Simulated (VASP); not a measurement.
# Cu3Pt (Pm-3m) in VASP: a series of runs

Runs on Cu3Pt. Level: r2SCAN. Tasks: single point.

All numbers are computed with VASP 6.6.1; they aren't measurements. Logs are shortened: lines on timing, memory, paths and dates and some standing lists are left out, and cuts for length are marked.

### Step 1. The cell of the first run

The structure is cubic, space group Pm-3m (No. 221). The conventional cell has a = 3.455 Å, b = 3.455 Å, c = 3.455 Å, α = 90.00°, β = 90.00°, γ = 90.00°. Cu (site symmetry 4/mmm) has 8 Cu at 2.44 Å and 4 Pt at 2.44 Å within 3.2 Å. Pt (site symmetry m-3m) has 12 Cu at 2.44 Å within 3.2 Å.

### Step 2. Single point, r2SCAN

File POSCAR:

```
Cu3Pt
1.0
    3.4545276836      0.0000000000      0.0000000000
    0.0000000000      3.4545276836      0.0000000000
    0.0000000000      0.0000000000      3.4545276836
Cu Pt
3 1
Direct
    0.0000000000      0.5000000000      0.5000000000
    0.5000000000      0.0000000000      0.5000000000
    0.5000000000      0.5000000000      0.0000000000
    0.0000000000      0.0000000000      0.0000000000
```

File INCAR.step1:

```
SYSTEM = Cu3Pt
PREC     = Accurate       ! precision mode
ENCUT    = 520            ! plane-wave cutoff, eV
ISMEAR   = 0              ! smearing method
SIGMA    = 0.1            ! smearing width, eV
LREAL    = .False.        ! projectors in reciprocal space
LASPH    = .True.         ! aspherical terms in the spheres
NELM     = 60             ! most SCF steps
NBANDS   = 30             ! bands
GGA      = PE             ! functional
ALGO     = Normal         ! electronic algorithm
EDIFF    = 1E-4           ! SCF threshold, eV
LWAVE    = .True.         ! write WAVECAR
LCHARG   = .False.        ! write CHGCAR
```

File INCAR.step2:

```
SYSTEM = Cu3Pt
PREC     = Accurate       ! precision mode
ENCUT    = 520            ! plane-wave cutoff, eV
EDIFF    = 1E-6           ! SCF threshold, eV
ISMEAR   = 0              ! smearing method
SIGMA    = 0.1            ! smearing width, eV
LREAL    = .False.        ! projectors in reciprocal space
LASPH    = .True.         ! aspherical terms in the spheres
NELM     = 60             ! most SCF steps
ALGO     = Normal         ! electronic algorithm
ISIF     = 2              ! what is computed and relaxed
LWAVE    = .False.        ! write WAVECAR
LCHARG   = .False.        ! write CHGCAR
METAGGA  = R2SCAN         ! meta-GGA
LMIXTAU  = .True.       
NBANDS   = 30             ! bands
ISTART   = 1
```

File KPOINTS:

```
Automatic mesh
0
Gamma
  12 12 12
  0 0 0
```

Potentials or basis: VASP PAW PBE potentials, release 64 (Cu, Pt).

Run with:

```console
$ cat potpaw_PBE.64/Cu/POTCAR potpaw_PBE.64/Pt/POTCAR > POTCAR
$ cp INCAR.step1 INCAR
$ mpirun -np 1 vasp_std > vasp.out
$ cp INCAR.step2 INCAR
$ mpirun -np 1 vasp_std > vasp.out
```

OUTCAR:

```text
SYSTEM = Cu3Pt
   PREC = Accurate
   ENCUT = 520
   EDIFF = 1E-6
   ISMEAR = 0
   LREAL = .False.
   LASPH = .True.
   NELM = 60
   ISIF = 2
   METAGGA = R2SCAN
   ISTART = 1

 ion  position               nearest neighbor table
   1  0.000  0.500  0.500-   2 2.44   3 2.44   4 2.44   3 2.44   4 2.44   2 2.44   4 2.44   4 2.44
                             2 2.44   3 2.44   3 2.44   2 2.44
   2  0.500  0.000  0.500-   1 2.44   3 2.44   4 2.44   3 2.44   4 2.44   1 2.44   3 2.44   3 2.44
                             1 2.44   4 2.44   4 2.44   1 2.44
   3  0.500  0.500  0.000-   1 2.44   2 2.44   4 2.44   1 2.44   2 2.44   2 2.44   4 2.44   2 2.44
                             1 2.44   4 2.44   1 2.44   4 2.44
   4  0.000  0.000  0.000-   1 2.44   2 2.44   3 2.44   1 2.44   2 2.44   1 2.44   3 2.44   1 2.44
                             2 2.44   3 2.44   2 2.44   3 2.44

  LATTYP: Found a simple cubic cell.
 ALAT       =     3.4545276836

  Lattice vectors:

 A1 = (   3.4545276836,   0.0000000000,   0.0000000000)
 A2 = (   0.0000000000,   3.4545276836,   0.0000000000)
 A3 = (   0.0000000000,   0.0000000000,   3.4545276836)

Analysis of symmetry for initial positions (statically):
=====================================================================
 Subroutine PRICEL returns:
 Original cell was already a primitive cell.

 Routine SETGRP: Setting up the symmetry group for a
 simple cubic supercell.

 Subroutine GETGRP returns: Found 48 space group operations
 (whereof 48 operations were pure point group operations)
 out of a pool of 48 trial point group operations.

The static configuration has the point symmetry O_h .

Analysis of symmetry for dynamics (positions and initial velocities):
=====================================================================
 Subroutine PRICEL returns:
 Original cell was already a primitive cell.

 Routine SETGRP: Setting up the symmetry group for a
 simple cubic supercell.

 Subroutine GETGRP returns: Found 48 space group operations
 (whereof 48 operations were pure point group operations)
 out of a pool of 48 trial point group operations.

The dynamic configuration has the point symmetry O_h .

 Subroutine INISYM returns: Found 48 space group operations
 (whereof 48 operations are pure point group operations),
 and found     1 'primitive' translations

----------------------------------------------------------------------------------------

                                     Primitive cell

  volume of cell :      41.2255

[... 94 lines left out ...]
   EDIFFG = 0.1E-04   stopping-criterion for IOM
   NSW    =      0    number of steps for IOM
   IBRION =     -1    ionic relax: 0-MD 1-quasi-New 2-CG
   NFREE  =      0    steps in history (QN), initial steepest desc. (CG)
   ISIF   =      2    stress and relaxation
   ISYM   =      2    0-nonsym 1-usesym 2-fastsym
   POTIM  = 0.5000    time-step for ionic-motion
   TEBEG  =    0.0;   TEEND  =   0.0 temperature during run
   PSTRESS=    0.0 pullay stress
   NELECT =      43.0000    total number of electrons
   NUPDOWN=      -1.0000    fix difference up-down
   EMIN   =  10.00;   EMAX   =-10.00  energy-range for DOS
   EFERMI =   0.00;   METHOD = LEGACY
   ISMEAR =     0;   SIGMA  =   0.10  broadening in eV -4-tet -1-fermi 0-gaus
   EFERMI_NEDOS =   21; number of points for ismear=-14 and -15
   IALGO  =     38    algorithm
   IMIX   =      4    mixing-type and parameters
     AMIX     =   0.40;   BMIX     =  1.00
     AMIX_MAG =   1.60;   BMIX_MAG =  1.00
  volume/ion in A,a.u.               =      10.31        69.55
  Fermi-wavevector in a.u.,A,eV,Ry     =   1.660258  3.137433 37.503879  2.756457
  Thomas-Fermi vector in A             =   2.747525
   LORBIT       =      0    0 simple, 1 ext, 2 COOP (PROOUT), +10 PAW based schemes
   METAGGA = R2SCAN    functional components
   LHFCALC =     F    Hartree Fock is set to
   AEXX    =    0.0000 exact exchange contribution
   IVDW    =     0    specifies the selected vdW correction
   LEPSILON=     F    determine dielectric tensor
   LRPA    =     F    only Hartree local field effects (RPA)
 non-spin polarized calculation
 Gauss-broadening in eV      SIGMA  =   0.10
  energy-cutoff  :      520.00
  volume of cell :       41.23
 maximum number of plane-waves:      1141
 NGX is ok and might be reduce to    28
   NGX = 13   NGY = 13   NGZ = 13

 number of electron      43.0000051 magnetization

 Free energy of the ion-electron system (eV)
  ---------------------------------------------------
  ext. energy  EPLUGINS =         0.00000000
  ---------------------------------------------------
  free energy    TOTEN  =       -83.21885082 eV

  energy without entropy =      -83.21266810  energy(sigma->0) =      -83.21575946

 E-fermi :  11.3434     XC(G=0): -15.4100

 val. band max:       11.3405411795   @ k =   0.1667   0.0000   0.0000
 cond. band min:      11.3511577668   @ k =   0.4167   0.3333   0.0833
 fundamental gap:      0.0106165873
 Fermi energy:        11.3434324278

 k-point     1 :       0.0000    0.0000    0.0000
  band No.  band energies     occupation
      1      -0.1259      2.00000
      2       3.7940      2.00000
      3       3.7940      2.00000
      4       4.9954      2.00000
      5       4.9954      2.00000
      6       4.9954      2.00000
[... 781 lines left out ...]
     29      26.0575      0.00000
     30      26.6332      0.00000

 [... further k-points ...]

------------------------ aborting loop because EDIFF is reached ----------------------------------------

  FORCE on cell =-STRESS in cart. coord.  units (eV):
  Direction    XX          YY          ZZ          XY          YZ          ZX
  --------------------------------------------------------------------------------------
  -------------------------------------------------------------------------------------
  Total       15.8314829     15.8314829     15.8314829      0.0000000      0.0000000      0.0000000
  in kB      615.2705745    615.2705745    615.2705745      0.0000000      0.0000000      0.0000000
  external PRESSURE =     615.2705745 kB  Pullay stress =       0.0000000 kB

 VOLUME and BASIS-vectors are now :
 -----------------------------------------------------------------------------
  energy-cutoff  :      520.00
  volume of cell :       41.23
      direct lattice vectors                 reciprocal lattice vectors
     3.454527684  0.000000000  0.000000000     0.289475173  0.000000000  0.000000000
     0.000000000  3.454527684  0.000000000     0.000000000  0.289475173  0.000000000
     0.000000000  0.000000000  3.454527684     0.000000000  0.000000000  0.289475173

 POSITION                                       TOTAL-FORCE (eV/Angst)
 -----------------------------------------------------------------------------------
      0.00000      1.72726      1.72726         0.000000      0.000000      0.000000
      1.72726      0.00000      1.72726         0.000000      0.000000      0.000000
      1.72726      1.72726      0.00000         0.000000      0.000000      0.000000
      0.00000      0.00000      0.00000         0.000000      0.000000      0.000000
 -----------------------------------------------------------------------------------
    total drift:                                0.000000      0.000000      0.000000

  FREE ENERGIE OF THE ION-ELECTRON SYSTEM (eV)
  ---------------------------------------------------
  free  energy   TOTEN  =       -83.2188508152 eV

  energy  without entropy=      -83.2126681027  energy(sigma->0) =      -83.21575946
```

OSZICAR.step1:

```text
N       E                     dE             d eps       ncg     rms          rms(c)
DAV:   1     0.347610449845E+03    0.34761E+03   -0.19116E+04  5624   0.245E+03
DAV:   2     0.143404738355E+02   -0.33327E+03   -0.31496E+03  5070   0.415E+02
DAV:   3    -0.182661091884E+02   -0.32607E+02   -0.31305E+02  5558   0.159E+02
DAV:   4    -0.191136556115E+02   -0.84755E+00   -0.84573E+00  6702   0.320E+01
DAV:   5    -0.191326020035E+02   -0.18946E-01   -0.18944E-01  7694   0.369E+00    0.239E+01
DAV:   6    -0.179746133013E+02    0.11580E+01   -0.23025E+01  5700   0.137E+02    0.110E+01
DAV:   7    -0.161664157863E+02    0.18082E+01   -0.97004E+00  6508   0.874E+01    0.654E+00
DAV:   8    -0.160475851388E+02    0.11883E+00   -0.41121E-01  7996   0.100E+01    0.271E+00
DAV:   9    -0.160160663142E+02    0.31519E-01   -0.64680E-02  9238   0.529E+00    0.279E-01
DAV:  10    -0.160153907734E+02    0.67554E-03   -0.10037E-02  7766   0.131E+00    0.182E-01
DAV:  11    -0.160149447222E+02    0.44605E-03   -0.53048E-04  5360   0.693E-01    0.609E-02
DAV:  12    -0.160149294066E+02    0.15316E-04   -0.31134E-04  4492   0.186E-01
   1 F= -.16014929E+02 E0= -.16011598E+02  d E =-.666289E-02
```

Run time: 3.5 min. Hardware: 1 thread of Intel Xeon 6975P-C (Granite Rapids), shared host; peak memory 0.23 GiB.

Results:

| Property | Result |
| --- | --- |
| Free energy | -83.2189 eV |
| Pressure | 61.5 GPa |
| Band gap on the k mesh | zero (an odd number of electrons rules out a gap without spin polarisation) |

Caveat: the cell stands under pressure; the PAW data sets were made with another functional, which shifts forces and pressure a little; spin-orbit coupling is left out, which moves the levels of the heavy elements.

### Step 3. Single point, r2SCAN

This run uses another cell than the first one, of 11.12 Å³/atom.

File POSCAR:

```
Cu3Pt
1.0
    3.5431380029      0.0000000000      0.0000000000
    0.0000000000      3.5431380029      0.0000000000
    0.0000000000      0.0000000000      3.5431380029
Cu Pt
3 1
Direct
    0.0000000000      0.5000000000      0.5000000000
    0.5000000000      0.0000000000      0.5000000000
    0.5000000000      0.5000000000      0.0000000000
    0.0000000000      0.0000000000      0.0000000000
```

File INCAR.step1:

```
PREC = Accurate
ENCUT = 520
ISMEAR = 0
SIGMA = 0.1
LREAL = F
LASPH = T
NELM = 100
NBANDS = 30
GGA = PE
ALGO = Normal
EDIFF = 1E-4
LWAVE = T
LCHARG = F
```

File INCAR.step2:

```
PREC = Accurate
ENCUT = 520
EDIFF = 1E-6
ISMEAR = 0
SIGMA = 0.1
LREAL = F
LASPH = T
NELM = 100
ALGO = Normal
ISIF = 2
LWAVE = F
LCHARG = F
METAGGA = R2SCAN
LMIXTAU = T
NBANDS = 30
ISTART = 1
```

File KPOINTS:

```
Automatic mesh
0
Gamma
  12 12 12
```

Potentials or basis: VASP PAW PBE potentials, release 64 (Cu, Pt).

Run with:

```console
$ cat potpaw_PBE.64/Cu/POTCAR potpaw_PBE.64/Pt/POTCAR > POTCAR
$ cp INCAR.step1 INCAR
$ mpirun -np 1 vasp_std > vasp.out
$ cp INCAR.step2 INCAR
$ mpirun -np 1 vasp_std > vasp.out
```

Run time: 3.5 min. Hardware: 1 thread of Intel Xeon 6975P-C (Granite Rapids), shared host; peak memory 0.24 GiB.

The run converged. Its results:

```
Free energy            : -84.1396 eV
Pressure               : 31.0 GPa
Band gap on the k mesh : zero (an odd number of electrons rules out a gap without spin polarisation)
```

Levels at points of the mesh, in eV from the Fermi level:
```
           k point  band 20  band 21  band 22  band 23  band 24  band 25
(0.00, 0.00, 0.00)    -0.02    -0.02     1.93     1.93     1.93     8.45
(0.50, 0.00, 0.00)    -1.42    -1.31    -0.08     7.58     7.58     8.72
(0.50, 0.50, 0.00)    -1.80    -0.01    -0.01     1.13     2.19    10.24
(0.50, 0.50, 0.50)    -0.69    -0.69    -0.69    -0.55    -0.55     4.74
```

Caveat: the cell stands under pressure; the PAW data sets were made with another functional, which shifts forces and pressure a little; spin-orbit coupling is left out, which moves the levels of the heavy elements.

### Step 4. Single point, r2SCAN

This run uses another cell than the first one, of 11.69 Å³/atom.

File POSCAR:

```
Cu3Pt
1.0
    3.6028648990      0.0000000000      0.0000000000
    0.0000000000      3.6028648990      0.0000000000
    0.0000000000      0.0000000000      3.6028648990
Cu Pt
3 1
Direct
    0.0000000000      0.5000000000      0.5000000000
    0.5000000000      0.0000000000      0.5000000000
    0.5000000000      0.5000000000      0.0000000000
    0.0000000000      0.0000000000      0.0000000000
```

File INCAR.step1:

```
SYSTEM = Cu3Pt
  ALGO = Normal
  EDIFF = 1E-4
  ENCUT = 520
  GGA = PE
  ISMEAR = 0
  LASPH = .True.
  LCHARG = .False.
  LREAL = .False.
  LWAVE = .True.
  NBANDS = 30
  NELM = 80
  PREC = Accurate
  SIGMA = 0.1
```

File INCAR.step2:

```
SYSTEM = Cu3Pt
  ALGO = Normal
  EDIFF = 1E-6
  ENCUT = 520
  ISIF = 2
  ISMEAR = 0
  ISTART = 1
  LASPH = .True.
  LCHARG = .False.
  LMIXTAU = .True.
  LREAL = .False.
  LWAVE = .False.
  METAGGA = R2SCAN
  NBANDS = 30
  NELM = 80
  PREC = Accurate
  SIGMA = 0.1
```

File KPOINTS:

```
k-points
0
Gamma
  12 12 12
  0 0 0
```

Run with:

```console
$ cat potpaw_PBE.64/Cu/POTCAR potpaw_PBE.64/Pt/POTCAR > POTCAR
$ cp INCAR.step1 INCAR
$ mpirun -np 1 vasp_std > vasp.out
$ cp INCAR.step2 INCAR
$ mpirun -np 1 vasp_std > vasp.out
```

Wall time 3.8 min (1 thread of Intel Xeon 6975P-C (Granite Rapids), shared host); peak memory 0.24 GiB.

Results (log left out):

```
Free energy            : -84.4709 eV
Pressure               : 15.9 GPa
Band gap on the k mesh : zero (an odd number of electrons rules out a gap without spin polarisation)
```

Levels at points of the mesh, in eV from the Fermi level:
| k point | band 20 | band 21 | band 22 | band 23 | band 24 | band 25 |
| --- | --- | --- | --- | --- | --- | --- |
| (0.00, 0.00, 0.00) | -0.05 | -0.05 | 1.99 | 1.99 | 1.99 | 8.08 |
| (0.50, 0.00, 0.00) | -1.35 | -1.24 | -0.11 | 7.37 | 7.37 | 8.45 |
| (0.50, 0.50, 0.00) | -1.70 | -0.02 | -0.02 | 1.03 | 2.08 | 9.99 |
| (0.50, 0.50, 0.50) | -0.53 | -0.53 | -0.53 | -0.53 | -0.53 | 4.42 |

Caveat: the cell stands under pressure; the PAW data sets were made with another functional, which shifts forces and pressure a little; spin-orbit coupling is left out, which moves the levels of the heavy elements.

### Step 5. Single point, r2SCAN

This run uses another cell than the first one, of 12.03 Å³/atom.

File POSCAR:

```
Cu3Pt
1.0
    3.6370723824      0.0000000000      0.0000000000
    0.0000000000      3.6370723824      0.0000000000
    0.0000000000      0.0000000000      3.6370723824
Cu Pt
3 1
Direct
    0.0000000000      0.5000000000      0.5000000000
    0.5000000000      0.0000000000      0.5000000000
    0.5000000000      0.5000000000      0.0000000000
    0.0000000000      0.0000000000      0.0000000000
```

File INCAR.step1:

```
ALGO     = Normal         # electronic algorithm
EDIFF    = 1E-4           # SCF threshold, eV
ENCUT    = 520            # plane-wave cutoff, eV
GGA      = PE             # functional
ISMEAR   = 0              # smearing method
LASPH    = T              # aspherical terms in the spheres
LCHARG   = F              # write CHGCAR
LREAL    = F              # projectors in reciprocal space
LWAVE    = T              # write WAVECAR
NBANDS   = 30             # bands
NELM     = 80             # most SCF steps
PREC     = Accurate       # precision mode
SIGMA    = 0.1            # smearing width, eV
```

File INCAR.step2:

```
ALGO     = Normal         # electronic algorithm
EDIFF    = 1E-7           # SCF threshold, eV
ENCUT    = 520            # plane-wave cutoff, eV
ISIF     = 2              # what is computed and relaxed
ISMEAR   = 0              # smearing method
ISTART   = 1            
LASPH    = T              # aspherical terms in the spheres
LCHARG   = F              # write CHGCAR
LMIXTAU  = T            
LREAL    = F              # projectors in reciprocal space
LWAVE    = F              # write WAVECAR
METAGGA  = R2SCAN         # meta-GGA
NBANDS   = 30             # bands
NELM     = 80             # most SCF steps
PREC     = Accurate       # precision mode
SIGMA    = 0.1            # smearing width, eV
```

File KPOINTS:

```
k-points
0
Gamma
  12 12 12
```

Run with:

```console
$ cat potpaw_PBE.64/Cu/POTCAR potpaw_PBE.64/Pt/POTCAR > POTCAR
$ cp INCAR.step1 INCAR
$ mpirun -np 1 vasp_std > vasp.out
$ cp INCAR.step2 INCAR
$ mpirun -np 1 vasp_std > vasp.out
```

It took 4.3 min on 1 thread of Intel Xeon 6975P-C (Granite Rapids), shared host; peak memory 0.25 GiB.

Results (log left out):

| Property | Result |
| --- | --- |
| Free energy | -84.5753 eV |
| Pressure | 8.9 GPa |
| Band gap on the k mesh | zero (an odd number of electrons rules out a gap without spin polarisation) |

Levels at points of the mesh, in eV from the Fermi level:
| k point | band 20 | band 21 | band 22 | band 23 | band 24 | band 25 |
| --- | --- | --- | --- | --- | --- | --- |
| (0.00, 0.00, 0.00) | -0.07 | -0.07 | 2.02 | 2.02 | 2.02 | 7.88 |
| (0.50, 0.00, 0.00) | -1.31 | -1.21 | -0.12 | 7.25 | 7.25 | 8.30 |
| (0.50, 0.50, 0.00) | -1.64 | -0.02 | -0.02 | 0.98 | 2.02 | 9.84 |
| (0.50, 0.50, 0.50) | -0.53 | -0.53 | -0.44 | -0.44 | -0.44 | 4.25 |

Caveat: the cell stands under pressure; the PAW data sets were made with another functional, which shifts forces and pressure a little; spin-orbit coupling is left out, which moves the levels of the heavy elements.

### Step 6. Overview

| cell | gap on the mesh (eV) | pressure (GPa) |
| --- | --- | --- |
| a = 3.455 Å, 4 atoms | none | 61.5 |
| a = 3.543 Å, 4 atoms | none | 31.0 |
| a = 3.603 Å, 4 atoms | none | 15.9 |
| a = 3.637 Å, 4 atoms | none | 8.9 |

Alike in all rows: task single point; level r2SCAN; potentials or basis VASP PAW PBE potentials, release 64 (Cu, Pt); no spin polarisation; k mesh 12 × 12 × 12; cutoff (eV) 520; smearing gaussian 0.1 eV.

Caveats: the cell stands under pressure; the PAW data sets were made with another functional, which shifts forces and pressure a little; spin-orbit coupling is left out, which moves the levels of the heavy elements.

Total energies depend on the potentials used, so only differences within one code and one set of settings carry meaning.

The gap in the log of VASP goes by the Fermi energy; the results here count the filled bands.